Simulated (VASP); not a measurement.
# LiMg2 (P-62m) in VASP: a series of runs

The runs below take LiMg2 through single point, with PBEsol.

Everything below comes from runs of VASP 6.6.1. Logs are shortened: lines on timing, memory, paths and dates and some standing lists are left out, and cuts for length are marked.

**1. The cell of the first run**

Symmetry: P-62m, No. 189, hexagonal system. The conventional cell has a = 5.228 Å, b = 5.228 Å, c = 4.873 Å, α = 90.00°, β = 90.00°, γ = 120.00°. Within 3.9 Å of Li (site symmetry -6) lie 9 Mg at 2.99 to 3.02 Å and 3 Li at 3.02 Å. Within 3.9 Å of Mg (site symmetry m2m) lie 4 Li at 2.99 Å and 8 Mg at 3.00 to 3.07 Å. Mg (site symmetry -62m) has 6 Mg at 3.01 Å and 6 Li at 3.02 Å within 4.0 Å.

**2. Single point, PBEsol**

INCAR

```
SYSTEM = LiMg2
PREC     = Accurate       ! precision mode
ENCUT    = 520            ! plane-wave cutoff, eV
EDIFF    = 1E-6           ! SCF threshold, eV
ISMEAR   = 0              ! smearing method
SIGMA    = 0.15           ! smearing width, eV
LREAL    = .False.        ! projectors in reciprocal space
LASPH    = .True.         ! aspherical terms in the spheres
NELM     = 60             ! most SCF steps
ALGO     = Normal         ! electronic algorithm
ISIF     = 2              ! what is computed and relaxed
LWAVE    = .False.        ! write WAVECAR
LCHARG   = .False.        ! write CHGCAR
GGA      = PS             ! functional
NBANDS   = 16             ! bands
```

KPOINTS

```
Automatic mesh
0
Gamma
  5 5 5
  0 0 0
```

POSCAR

```
LiMg2
1.0
    5.2281211557      0.0000000000      0.0000000000
   -2.6140605778      4.5276856409      0.0000000000
    0.0000000000      0.0000000000      4.8726752732
Li Mg
2 4
Direct
    0.6666666667      0.3333333333      0.5000000000
    0.3333333333      0.6666666667      0.5000000000
    0.6614560000      0.0000000000      0.0000000000
    0.3385440000      0.3385440000      0.0000000000
    0.0000000000      0.6614560000      0.0000000000
    0.0000000000      0.0000000000      0.5000000000
```

Potentials or basis: VASP PAW PBE potentials, release 64 (Li_sv, Mg).

Run with:

```sh
$ cat potpaw_PBE.64/Li_sv/POTCAR potpaw_PBE.64/Mg/POTCAR > POTCAR
$ mpirun -np 1 vasp_std > vasp.out
```

OUTCAR:

```text
SYSTEM = LiMg2
   PREC = Accurate
   ENCUT = 520
   EDIFF = 1E-6
   ISMEAR = 0
   LREAL = .False.
   LASPH = .True.
   NELM = 60
   ISIF = 2
   GGA = PS

 ion  position               nearest neighbor table
   1  0.667  0.333  0.500-   3 2.99   3 2.99   5 2.99   5 2.99   4 2.99   4 2.99   6 3.02   6 3.02
                             6 3.02
   2  0.333  0.667  0.500-   3 2.99   3 2.99   4 2.99   4 2.99   5 2.99   5 2.99   6 3.02   6 3.02
                             6 3.02
   3  0.661  0.000  0.000-   1 2.99   1 2.99   2 2.99   2 2.99   4 3.00   5 3.00   4 3.00   5 3.00
                             6 3.01   6 3.01   5 3.07   4 3.07
   4  0.339  0.339  0.000-   2 2.99   2 2.99   1 2.99   1 2.99   3 3.00   3 3.00   5 3.00   5 3.00
                             6 3.01   6 3.01   5 3.07   3 3.07
   5  0.000  0.661  0.000-   1 2.99   1 2.99   2 2.99   2 2.99   3 3.00   3 3.00   4 3.00   4 3.00
                             6 3.01   6 3.01   4 3.07   3 3.07
   6  0.000  0.000  0.500-   5 3.01   5 3.01   4 3.01   4 3.01   3 3.01   3 3.01   2 3.02   1 3.02
                             2 3.02   1 3.02   1 3.02   2 3.02

  LATTYP: Found a hexagonal cell.
 ALAT       =     5.2281211557
 C/A-ratio  =     0.9320126921

  Lattice vectors:

 A1 = (   5.2281211557,   0.0000000000,   0.0000000000)
 A2 = (  -2.6140605778,   4.5276856409,   0.0000000000)
 A3 = (   0.0000000000,   0.0000000000,   4.8726752732)

Analysis of symmetry for initial positions (statically):
=====================================================================
 Subroutine PRICEL returns:
 Original cell was already a primitive cell.

 Routine SETGRP: Setting up the symmetry group for a
 hexagonal supercell.

 Subroutine GETGRP returns: Found 12 space group operations
 (whereof 12 operations were pure point group operations)
 out of a pool of 24 trial point group operations.

The static configuration has the point symmetry D_3h.

Analysis of symmetry for dynamics (positions and initial velocities):
=====================================================================
 Subroutine PRICEL returns:
 Original cell was already a primitive cell.

 Routine SETGRP: Setting up the symmetry group for a
 hexagonal supercell.

 Subroutine GETGRP returns: Found 12 space group operations
 (whereof 12 operations were pure point group operations)
 out of a pool of 24 trial point group operations.

The dynamic configuration has the point symmetry D_3h.

 Subroutine INISYM returns: Found 12 space group operations
 (whereof 12 operations are pure point group operations),
 and found     1 'primitive' translations

----------------------------------------------------------------------------------------

                                     Primitive cell

  volume of cell :     115.3425

  direct lattice vectors                    reciprocal lattice vectors
     5.228121156  0.000000000  0.000000000     0.191273303  0.110431695  0.000000000
    -2.614060578  4.527685641  0.000000000     0.000000000  0.220863390  0.000000000
     0.000000000  0.000000000  4.872675273     0.000000000  0.000000000  0.205226071

  length of vectors
     5.228121156  5.228121074  4.872675273     0.220863387  0.220863390  0.205226071

  position of ions in fractional coordinates (direct lattice)
     0.666666667  0.333333333  0.500000000
     0.333333333  0.666666667  0.500000000
     0.661456000  0.000000000  0.000000000
     0.338544000  0.338544000  0.000000000
     0.000000000  0.661456000  0.000000000
     0.000000000  0.000000000  0.500000000

  ion indices of the primitive-cell ions
   primitive index   ion index
                 1           1
                 2           2
                 3           3
                 4           4
                 5           5
                 6           6

----------------------------------------------------------------------------------------

 KPOINTS: Automatic mesh

Automatic generation of k-mesh.
 Grid dimensions read from file:
 generate k-points for:    5    5    5

 Generating k-lattice:

  Cartesian coordinates                     Fractional coordinates (reciprocal lattice)
     0.038254661  0.022086339  0.000000000     0.200000000  0.000000000  0.000000000
     0.000000000  0.044172678  0.000000000     0.000000000  0.200000000  0.000000000
     0.000000000  0.000000000  0.041045214     0.000000000  0.000000000  0.200000000

  Length of vectors
     0.044172677  0.044172678  0.041045214

  Shift w.r.t. Gamma in fractional coordinates (k-lattice)
     0.000000000  0.000000000  0.000000000

 Subroutine IBZKPT returns following result:
 ===========================================

 Found     15 irreducible k-points:

 Following reciprocal coordinates:
            Coordinates               Weight
  0.000000  0.000000  0.000000      1.000000
  0.200000  0.000000  0.000000      6.000000
  0.400000  0.000000  0.000000      6.000000
  0.200000  0.200000  0.000000      6.000000
  0.400000  0.200000  0.000000      6.000000
  0.000000  0.000000  0.200000      2.000000
  0.200000  0.000000  0.200000     12.000000
  0.400000  0.000000  0.200000     12.000000
  0.200000  0.200000  0.200000     12.000000
  0.400000  0.200000  0.200000     12.000000
  0.000000  0.000000  0.400000      2.000000
  0.200000  0.000000  0.400000     12.000000
  0.400000  0.000000  0.400000     12.000000
  0.200000  0.200000  0.400000     12.000000
  0.400000  0.200000  0.400000     12.000000
   k-points           NKPTS =     15   k-points in BZ     NKDIM =     15   number of bands    NBANDS=     16
   number of dos      NEDOS =    301   number of ions     NIONS =      6
   total plane-waves  NPLWV =  57600
   dimension x,y,z NGX =    40 NGY =   40 NGZ =   36
   dimension x,y,z NGXF=    80 NGYF=   80 NGZF=   72
   ions per type =               2   4
   NGX,Y,Z   is equivalent  to a cutoff of  12.72, 12.72, 12.28 a.u.
   NGXF,Y,Z  is equivalent  to a cutoff of  25.44, 25.44, 24.56 a.u.
 SYSTEM =  LiMg2
   PREC   = accura    normal or accurate (medium, high low for compatibility)
   ISTART =      0    job   : 0-new  1-cont  2-samecut
   ICHARG =      2    charge: 1-file 2-atom 10-const
   ISPIN  =      1    spin polarized calculation?
   LNONCOLLINEAR =      F non collinear calculations
   LSORBIT =      F    spin-orbit coupling
   LASPH  =      T    aspherical Exc in radial PAW
   ENCUT  =  520.0 eV  38.22 Ry    6.18 a.u.   9.72  9.72  9.06*2*pi/ulx,y,z
   NELM   =     60;   NELMIN=  2; NELMDL= -5     # of ELM steps
   EDIFF  = 0.1E-05   stopping-criterion for ELM
   LREAL  =      F    real-space projection
   EDIFFG = 0.1E-04   stopping-criterion for IOM
   NSW    =      0    number of steps for IOM
   IBRION =     -1    ionic relax: 0-MD 1-quasi-New 2-CG
   NFREE  =      0    steps in history (QN), initial steepest desc. (CG)
   ISIF   =      2    stress and relaxation
   ISYM   =      2    0-nonsym 1-usesym 2-fastsym
   POTIM  = 0.5000    time-step for ionic-motion
   TEBEG  =    0.0;   TEEND  =   0.0 temperature during run
   PSTRESS=    0.0 pullay stress
   NELECT =      14.0000    total number of electrons
   NUPDOWN=      -1.0000    fix difference up-down
   EMIN   =  10.00;   EMAX   =-10.00  energy-range for DOS
   EFERMI =   0.00;   METHOD = LEGACY
   ISMEAR =     0;   SIGMA  =   0.15  broadening in eV -4-tet -1-fermi 0-gaus
   EFERMI_NEDOS =   21; number of points for ismear=-14 and -15
   IALGO  =     38    algorithm
   IMIX   =      4    mixing-type and parameters
     AMIX     =   0.40;   BMIX     =  1.00
     AMIX_MAG =   1.60;   BMIX_MAG =  1.00
  volume/ion in A,a.u.               =      19.22       129.73
  Fermi-wavevector in a.u.,A,eV,Ry     =   0.810565  1.531745  8.939235  0.657015
  Thomas-Fermi vector in A             =   1.919764
   LORBIT       =      0    0 simple, 1 ext, 2 COOP (PROOUT), +10 PAW based schemes
   GGA     = PS    functional components
   LHFCALC =     F    Hartree Fock is set to
   AEXX    =    0.0000 exact exchange contribution
   IVDW    =     0    specifies the selected vdW correction
   LEPSILON=     F    determine dielectric tensor
   LRPA    =     F    only Hartree local field effects (RPA)
 non-spin polarized calculation
 Gauss-broadening in eV      SIGMA  =   0.15
  energy-cutoff  :      520.00
  volume of cell :      115.34
 maximum number of plane-waves:      3163
 NGX is ok and might be reduce to    40
   NGX = 19   NGY = 19   NGZ = 19

 number of electron      13.9999999 magnetization

 Free energy of the ion-electron system (eV)
  ---------------------------------------------------
  ext. energy  EPLUGINS =         0.00000000
  ---------------------------------------------------
  free energy    TOTEN  =       -10.92507445 eV

  energy without entropy =      -10.90373952  energy(sigma->0) =      -10.91440699

 E-fermi :   2.4766     XC(G=0):  -8.5081

 val. band max:        2.3981045901   @ k =   0.0000   0.0000   0.0000
 cond. band min:       2.4949503030   @ k =   0.2000   0.0000   0.4000
 fundamental gap:      0.0968457129
 Fermi energy:         2.4766292049

 k-point     1 :       0.0000    0.0000    0.0000
  band No.  band energies     occupation
      1     -42.9571      2.00000
      2     -42.9452      2.00000
      3      -4.0227      2.00000
      4       1.3091      2.00000
      5       2.2984      1.90704
      6       2.3981      1.54091
[... 8 lines left out ...]
     15       8.0684      0.00000
     16       8.0905      0.00000

 k-point     2 :       0.2000    0.0000    0.0000
  band No.  band energies     occupation
      1     -42.9560      2.00000
      2     -42.9461      2.00000
      3      -3.7509      2.00000
      4       0.3294      2.00000
      5       1.4683      2.00000
      6       1.5793      2.00000
[... 8 lines left out ...]
     15       7.4916      0.00000
     16       7.7065      0.00000
[... 216 lines left out ...]
      5       0.2759      2.00000
      6       0.4602      2.00000
[... 8 lines left out ...]
     15       8.7706      0.00000
     16       9.5455      0.00000

 k-point    15 :       0.4000    0.2000    0.4000
  band No.  band energies     occupation
      1     -42.9523      2.00000
      2     -42.9498      2.00000
      3      -1.5087      2.00000
      4      -1.1778      2.00000
      5      -0.2233      2.00000
      6       0.1691      2.00000
[... 8 lines left out ...]
     15       9.4209      0.00000
     16       9.4489      0.00000

------------------------ aborting loop because EDIFF is reached ----------------------------------------

  FORCE on cell =-STRESS in cart. coord.  units (eV):
  Direction    XX          YY          ZZ          XY          YZ          ZX
  --------------------------------------------------------------------------------------
  -------------------------------------------------------------------------------------
  Total        2.7509766      2.7509765      2.4972752      0.0000000     -0.0000000      0.0000000
  in kB       38.2127327     38.2127311     34.6886668      0.0000000     -0.0000000      0.0000000
  external PRESSURE =      37.0380435 kB  Pullay stress =       0.0000000 kB

 VOLUME and BASIS-vectors are now :
 -----------------------------------------------------------------------------
  energy-cutoff  :      520.00
  volume of cell :      115.34
      direct lattice vectors                 reciprocal lattice vectors
     5.228121156  0.000000000  0.000000000     0.191273303  0.110431695  0.000000000
    -2.614060578  4.527685641  0.000000000     0.000000000  0.220863390  0.000000000
     0.000000000  0.000000000  4.872675273     0.000000000  0.000000000  0.205226071

 POSITION                                       TOTAL-FORCE (eV/Angst)
 -----------------------------------------------------------------------------------
      2.61406      1.50923      2.43634         0.000000      0.000000      0.000000
     -0.00000      3.01846      2.43634        -0.000000      0.000000      0.000000
      3.45817      0.00000      0.00000        -0.058634      0.000000      0.000000
      0.88497      1.53282      0.00000         0.029317      0.050779      0.000000
     -1.72909      2.99486      0.00000         0.029317     -0.050779      0.000000
      0.00000      0.00000      2.43634         0.000000      0.000000      0.000000
 -----------------------------------------------------------------------------------
    total drift:                               -0.000000      0.000000     -0.000000

  FREE ENERGIE OF THE ION-ELECTRON SYSTEM (eV)
  ---------------------------------------------------
  free  energy   TOTEN  =       -10.9250744484 eV

  energy  without entropy=      -10.9037395222  energy(sigma->0) =      -10.91440699
```

Run time: 42 s. Hardware: 1 thread of Intel Xeon Platinum 8259CL at 2.50GHz (Skylake/Cascade Lake), shared host; peak memory 0.23 GiB.

What came out:

```yaml
Free_energy: -10.9251 eV
Largest_force: 0.059 eV/Å
Band_gap_on_the_k_mesh: zero (bands 7 and 8 overlap by 1.65 eV)
```

Forces on the atoms (eV/Å):
```
Li   0.000  0.000  0.000
Li   0.000  0.000  0.000
Mg  -0.059  0.000  0.000
Mg   0.029  0.051  0.000
Mg   0.029 -0.051  0.000
Mg   0.000  0.000  0.000
```

Levels at points of the mesh, in eV from the Fermi level:
```tsv
k point	band 5	band 6	band 7	band 8	band 9	band 10
(0.00, 0.00, 0.00)	-0.18	-0.08	-0.08	0.40	0.40	0.71
```

Caveat: the cutoff is under 1.25 times the usual one of these potentials, so pressure, stress and relaxed cells hold a basis-set (Pulay) error; the PAW data sets were made with another functional, which shifts forces and pressure a little.

**3. Single point, PBEsol**

This run uses another cell than the first one, of 19.76 Å³/atom.

INCAR

```
SYSTEM = LiMg2
ALGO = Normal
EDIFF = 1E-6
ENCUT = 520
GGA = PS
ISIF = 2
ISMEAR = 0
LASPH = .TRUE.
LCHARG = .FALSE.
LREAL = .FALSE.
LWAVE = .FALSE.
NBANDS = 16
NELM = 60
PREC = Accurate
SIGMA = 0.15
```

KPOINTS

```
k-points
0
G
  5 5 5
  0 0 0
```

Edit POSCAR of step 2 so:

```diff
@@ -2,5 +2,5 @@
 1.0
-    5.2281211557      0.0000000000      0.0000000000
-   -2.6140605778      4.5276856409      0.0000000000
-    0.0000000000      0.0000000000      4.8726752732
+    5.2760882493      0.0000000000      0.0000000000
+   -2.6380441247      4.5692263616      0.0000000000
+    0.0000000000      0.0000000000      4.9173812133
 Li Mg
```

Potentials or basis: VASP PAW PBE potentials, release 64 (Li_sv, Mg).

Run with:

```sh
$ cat potpaw_PBE.64/Li_sv/POTCAR potpaw_PBE.64/Mg/POTCAR > POTCAR
$ mpirun -np 1 vasp_std > vasp.out
```

Run time: 52 s. Hardware: 1 thread of Intel Xeon Platinum 8259CL at 2.50GHz (Skylake/Cascade Lake), shared host; peak memory 0.24 GiB.

The run converged. Its results:

* Free energy: -10.9886 eV
* Largest force: 0.048 eV/Å
* Band gap on the k mesh: zero (bands 7 and 8 overlap by 1.63 eV)

Forces in eV/Å, atoms in the order of the input:
```
Li   0.000  0.000  0.000
Li   0.000  0.000  0.000
Mg  -0.048  0.000  0.000
Mg   0.024  0.042  0.000
Mg   0.024 -0.042  0.000
Mg   0.000  0.000  0.000
```

Levels at points of the mesh, in eV from the Fermi level:
```csv
k point,band 5,band 6,band 7,band 8,band 9,band 10
"(0.00, 0.00, 0.00)",-0.21,-0.07,-0.07,0.37,0.37,0.69
```

Caveat: the cutoff is under 1.25 times the usual one of these potentials, so pressure, stress and relaxed cells hold a basis-set (Pulay) error; the PAW data sets were made with another functional, which shifts forces and pressure a little.

The gap in the log of VASP goes by the Fermi energy; the results here count the filled bands.